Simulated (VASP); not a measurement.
# LuSi2 (P6mm) in VASP: notebook, part 2 of 2

VASP 6.6.1. Earlier steps stand in the parts before.

### 6 Single point, LDA

Contents of INCAR:

```
SYSTEM = LuSi2
  ALGO = Normal
  EDIFF = 1E-7
  ENCUT = 520
  GGA = CA
  ISIF = 2
  ISMEAR = -1
  LASPH = .True.
  LCHARG = .True.
  LELF = .True.
  LREAL = .False.
  LVHAR = .True.
  LWAVE = .False.
  NBANDS = 24
  NELM = 80
  PREC = Accurate
  SIGMA = 0.15
```

Contents of KPOINTS:

```
k-points
0
Gamma
  8 8 7
  0 0 0
```

Contents of POSCAR:

```
LuSi2
1.0
    3.7500000000      0.0000000000      0.0000000000
   -1.8750000000      3.2475950000      0.0000000000
    0.0000000000      0.0000000000      4.0500000000
Lu Si
1 2
Direct
    0.0000000000      0.0000000000      0.0246913580
    0.3333333333      0.6666666667      0.5000000000
    0.6666666667      0.3333333333      0.5000000000
```

Potentials or basis: VASP PAW PBE potentials, release 64 (Lu, Si).

The run is started by

```sh
cat potpaw_PBE.64/Lu/POTCAR potpaw_PBE.64/Si/POTCAR > POTCAR
mpirun -np 1 vasp_std > vasp.out
```

OUTCAR:

```text
SYSTEM = LuSi2
   EDIFF = 1E-7
   ENCUT = 520
   GGA = CA
   ISIF = 2
   ISMEAR = -1
   LASPH = .True.
   LREAL = .False.
   NELM = 80
   PREC = Accurate

 ion  position               nearest neighbor table
   1  0.000  0.000  0.025-   2 2.90   3 2.90   3 2.90   2 2.90   3 2.90   2 2.90   3 3.03   2 3.03
                             3 3.03   2 3.03   3 3.03   2 3.03
   2  0.333  0.667  0.500-   3 2.17   3 2.17   3 2.17   1 2.90   1 2.90   1 2.90   1 3.03   1 3.03
                             1 3.03
   3  0.667  0.333  0.500-   2 2.17   2 2.17   2 2.17   1 2.90   1 2.90   1 2.90   1 3.03   1 3.03
                             1 3.03

  LATTYP: Found a hexagonal cell.
 ALAT       =     3.7500000000
 C/A-ratio  =     1.0800000000

  Lattice vectors:

 A1 = (   3.7500000000,   0.0000000000,   0.0000000000)
 A2 = (  -1.8750000000,   3.2475950000,   0.0000000000)
 A3 = (   0.0000000000,   0.0000000000,   4.0500000000)

Analysis of symmetry for initial positions (statically):
=====================================================================
 Subroutine PRICEL returns:
 Original cell was already a primitive cell.

 Routine SETGRP: Setting up the symmetry group for a
 hexagonal supercell.

 Subroutine GETGRP returns: Found 12 space group operations
 (whereof 12 operations were pure point group operations)
 out of a pool of 24 trial point group operations.

The static configuration has the point symmetry C_6v.

Analysis of symmetry for dynamics (positions and initial velocities):
=====================================================================
 Subroutine PRICEL returns:
 Original cell was already a primitive cell.

 Routine SETGRP: Setting up the symmetry group for a
 hexagonal supercell.

 Subroutine GETGRP returns: Found 12 space group operations
 (whereof 12 operations were pure point group operations)
 out of a pool of 24 trial point group operations.

The dynamic configuration has the point symmetry C_6v.

 Subroutine INISYM returns: Found 12 space group operations
 (whereof 12 operations are pure point group operations),
 and found     1 'primitive' translations

----------------------------------------------------------------------------------------

                                     Primitive cell

  volume of cell :      49.3228

  direct lattice vectors                    reciprocal lattice vectors
     3.750000000  0.000000000  0.000000000     0.266666667  0.153960084  0.000000000
    -1.875000000  3.247595000  0.000000000     0.000000000  0.307920169  0.000000000
     0.000000000  0.000000000  4.050000000     0.000000000  0.000000000  0.246913580

  length of vectors
     3.750000000  3.749999771  4.050000000     0.307920150  0.307920169  0.246913580

  position of ions in fractional coordinates (direct lattice)
     0.000000000  0.000000000  0.024691358
     0.333333333  0.666666667  0.500000000
     0.666666667  0.333333333  0.500000000

  ion indices of the primitive-cell ions
   primitive index   ion index
                 1           1
                 2           2
                 3           3

----------------------------------------------------------------------------------------

 KPOINTS: k-points

Automatic generation of k-mesh.
 Grid dimensions read from file:
 generate k-points for:    8    8    7

 Generating k-lattice:

  Cartesian coordinates                     Fractional coordinates (reciprocal lattice)
     0.033333333  0.019245011  0.000000000     0.125000000  0.000000000  0.000000000
     0.000000000  0.038490021  0.000000000     0.000000000  0.125000000  0.000000000
     0.000000000  0.000000000  0.035273369     0.000000000  0.000000000  0.142857143

  Length of vectors
     0.038490019  0.038490021  0.035273369

  Shift w.r.t. Gamma in fractional coordinates (k-lattice)
     0.000000000  0.000000000  0.000000000

 Subroutine IBZKPT returns following result:
 ===========================================

 Found     40 irreducible k-points:

 Following reciprocal coordinates:
            Coordinates               Weight
  0.000000  0.000000  0.000000      1.000000
  0.125000  0.000000  0.000000      6.000000
  0.250000  0.000000  0.000000      6.000000
  0.375000 -0.000000  0.000000      6.000000
  0.500000  0.000000  0.000000      3.000000
  0.125000  0.125000  0.000000      6.000000
[... 16 lines left out ...]
  0.250000  0.000000  0.285714     12.000000
  0.375000 -0.000000  0.285714     12.000000
 [... further k-points ...]
   k-points           NKPTS =     40   k-points in BZ     NKDIM =     40   number of bands    NBANDS=     24
   number of dos      NEDOS =    301   number of ions     NIONS =      3
   total plane-waves  NPLWV =  23520
   dimension x,y,z NGX =    28 NGY =   28 NGZ =   30
   dimension x,y,z NGXF=    56 NGYF=   56 NGZF=   60
   ions per type =               1   2
   NGX,Y,Z   is equivalent  to a cutoff of  12.41, 12.41, 12.31 a.u.
   NGXF,Y,Z  is equivalent  to a cutoff of  24.83, 24.83, 24.63 a.u.
 SYSTEM =  LuSi2
   PREC   = accura    normal or accurate (medium, high low for compatibility)
   ISTART =      0    job   : 0-new  1-cont  2-samecut
   ICHARG =      2    charge: 1-file 2-atom 10-const
   ISPIN  =      1    spin polarized calculation?
   LNONCOLLINEAR =      F non collinear calculations
   LSORBIT =      F    spin-orbit coupling
   LASPH  =      T    aspherical Exc in radial PAW
   ENCUT  =  520.0 eV  38.22 Ry    6.18 a.u.   6.97  6.97  7.53*2*pi/ulx,y,z
   NELM   =     80;   NELMIN=  2; NELMDL= -5     # of ELM steps
   EDIFF  = 0.1E-06   stopping-criterion for ELM
   LREAL  =      F    real-space projection
   EDIFFG = 0.1E-05   stopping-criterion for IOM
   NSW    =      0    number of steps for IOM
   IBRION =     -1    ionic relax: 0-MD 1-quasi-New 2-CG
   NFREE  =      0    steps in history (QN), initial steepest desc. (CG)
   ISIF   =      2    stress and relaxation
   ISYM   =      2    0-nonsym 1-usesym 2-fastsym
   POTIM  = 0.5000    time-step for ionic-motion
   TEBEG  =    0.0;   TEEND  =   0.0 temperature during run
   PSTRESS=    0.0 pullay stress
   NELECT =      33.0000    total number of electrons
   NUPDOWN=      -1.0000    fix difference up-down
   EMIN   =  10.00;   EMAX   =-10.00  energy-range for DOS
   EFERMI =   0.00;   METHOD = LEGACY
   ISMEAR =    -1;   SIGMA  =   0.15  broadening in eV -4-tet -1-fermi 0-gaus
   EFERMI_NEDOS =   21; number of points for ismear=-14 and -15
   IALGO  =     38    algorithm
   IMIX   =      4    mixing-type and parameters
     AMIX     =   0.40;   BMIX     =  1.00
     AMIX_MAG =   1.60;   BMIX_MAG =  1.00
  volume/ion in A,a.u.               =      16.44       110.95
  Fermi-wavevector in a.u.,A,eV,Ry     =   1.431847  2.705799 27.894490  2.050187
  Thomas-Fermi vector in A             =   2.551539
   LORBIT       =      0    0 simple, 1 ext, 2 COOP (PROOUT), +10 PAW based schemes
   GGA     = CA    functional components
   LHFCALC =     F    Hartree Fock is set to
   AEXX    =    0.0000 exact exchange contribution
   IVDW    =     0    specifies the selected vdW correction
   LEPSILON=     F    determine dielectric tensor
   LRPA    =     F    only Hartree local field effects (RPA)
 non-spin polarized calculation
  energy-cutoff  :      520.00
  volume of cell :       49.32
 maximum number of plane-waves:      1341
 NGX is ok and might be reduce to    28
   NGX = 13   NGY = 13   NGZ = 15

 number of electron      32.9999995 magnetization

 Free energy of the ion-electron system (eV)
  ---------------------------------------------------
  ext. energy  EPLUGINS =         0.00000000
  ---------------------------------------------------
  free energy    TOTEN  =       -18.06768617 eV

  energy without entropy =      -17.96207249  energy(sigma->0) =      -18.01487933

 E-fermi :   7.6288     XC(G=0): -11.8276

 val. band max:        7.5577700302   @ k =   0.1250   0.0000   0.4286
 cond. band min:       7.6297734491   @ k =   0.1250   0.0000   0.2857
 fundamental gap:      0.0720034188
 Fermi energy:         7.6288336285

 k-point     1 :       0.0000    0.0000    0.0000
  band No.  band energies     occupation
      1     -48.4526      2.00000
      2     -19.4136      2.00000
      3     -19.2750      2.00000
      4     -19.2749      2.00000
      5      -5.9855      2.00000
      6       2.2515      2.00000
[... 16 lines left out ...]
     23      11.2530      0.00000
     24      11.4609      0.00000
[... 598 lines left out ...]
      2     -19.4466      2.00000
      3     -19.4327      2.00000
      4     -19.3116      2.00000
      5      -3.8180      2.00000
      6      -0.5482      2.00000
[... 16 lines left out ...]
     23      13.5680      0.00000
     24      14.3328      0.00000

 [... further k-points ...]
[... 5 lines left out ...]
  --------------------------------------------------------------------------------------
  -------------------------------------------------------------------------------------
  Total        6.1436082      6.1436072     -1.8659870      0.0000000     -0.0000000      0.0000000
  in kB      199.5657192    199.5656867    -60.6137355      0.0000000     -0.0000000      0.0000000
  external PRESSURE =     112.8392234 kB  Pullay stress =       0.0000000 kB

 VOLUME and BASIS-vectors are now :
 -----------------------------------------------------------------------------
  energy-cutoff  :      520.00
  volume of cell :       49.32
      direct lattice vectors                 reciprocal lattice vectors
     3.750000000  0.000000000  0.000000000     0.266666667  0.153960084  0.000000000
    -1.875000000  3.247595000  0.000000000     0.000000000  0.307920169  0.000000000
     0.000000000  0.000000000  4.050000000     0.000000000  0.000000000  0.246913580

 POSITION                                       TOTAL-FORCE (eV/Angst)
 -----------------------------------------------------------------------------------
      0.00000      0.00000      0.10000         0.000000      0.000000     -0.893045
     -0.00000      2.16506      2.02500         0.000000     -0.000000      0.446523
      1.87500      1.08253      2.02500        -0.000000     -0.000000      0.446523
 -----------------------------------------------------------------------------------
    total drift:                                0.000000      0.000000     -0.000130

  FREE ENERGIE OF THE ION-ELECTRON SYSTEM (eV)
  ---------------------------------------------------
  free  energy   TOTEN  =       -18.0676861737 eV

  energy  without entropy=      -17.9620724935  energy(sigma->0) =      -18.01487933
```

stdout:

```text
POSCAR found type information on POSCAR LuSi
 POSCAR found :  2 types and       3 ions
 scaLAPACK will be used
 -----------------------------------------------------------------------------
|                                                                             |
|                                                                             |
|     You enforced a specific xc type in the INCAR file but a different       |
|     I HOPE YOU KNOW WHAT YOU ARE DOING!                                     |
|                                                                             |
 -----------------------------------------------------------------------------

 LDA part: xc-table for (Slater(with rela. corr.)+CA(PZ))
 , standard interpolation
 POSCAR, INCAR and KPOINTS ok, starting setup
 FFT: planning ... GRIDC
 FFT: planning ... GRID_SOFT
 FFT: planning ... GRID
 WAVECAR not read
 entering main loop
```

Run time: 36 s. Hardware: 1 thread of Intel Xeon Platinum 8488C (Sapphire Rapids), shared host; peak memory 0.18 GiB.

What came out:

| Property | Result |
| --- | --- |
| Free energy | -18.0677 eV |
| Pressure | 11.3 GPa |
| Largest force | 0.893 eV/Å |
| Band gap on the k mesh | none (metal or under the smearing width) |

Forces in eV/Å, atoms in the order of the input:
```
Lu   0.000  0.000 -0.893
Si   0.000  0.000  0.447
Si   0.000  0.000  0.447
```

Caveat: the PAW data sets were made with another functional, which shifts forces and pressure a little.
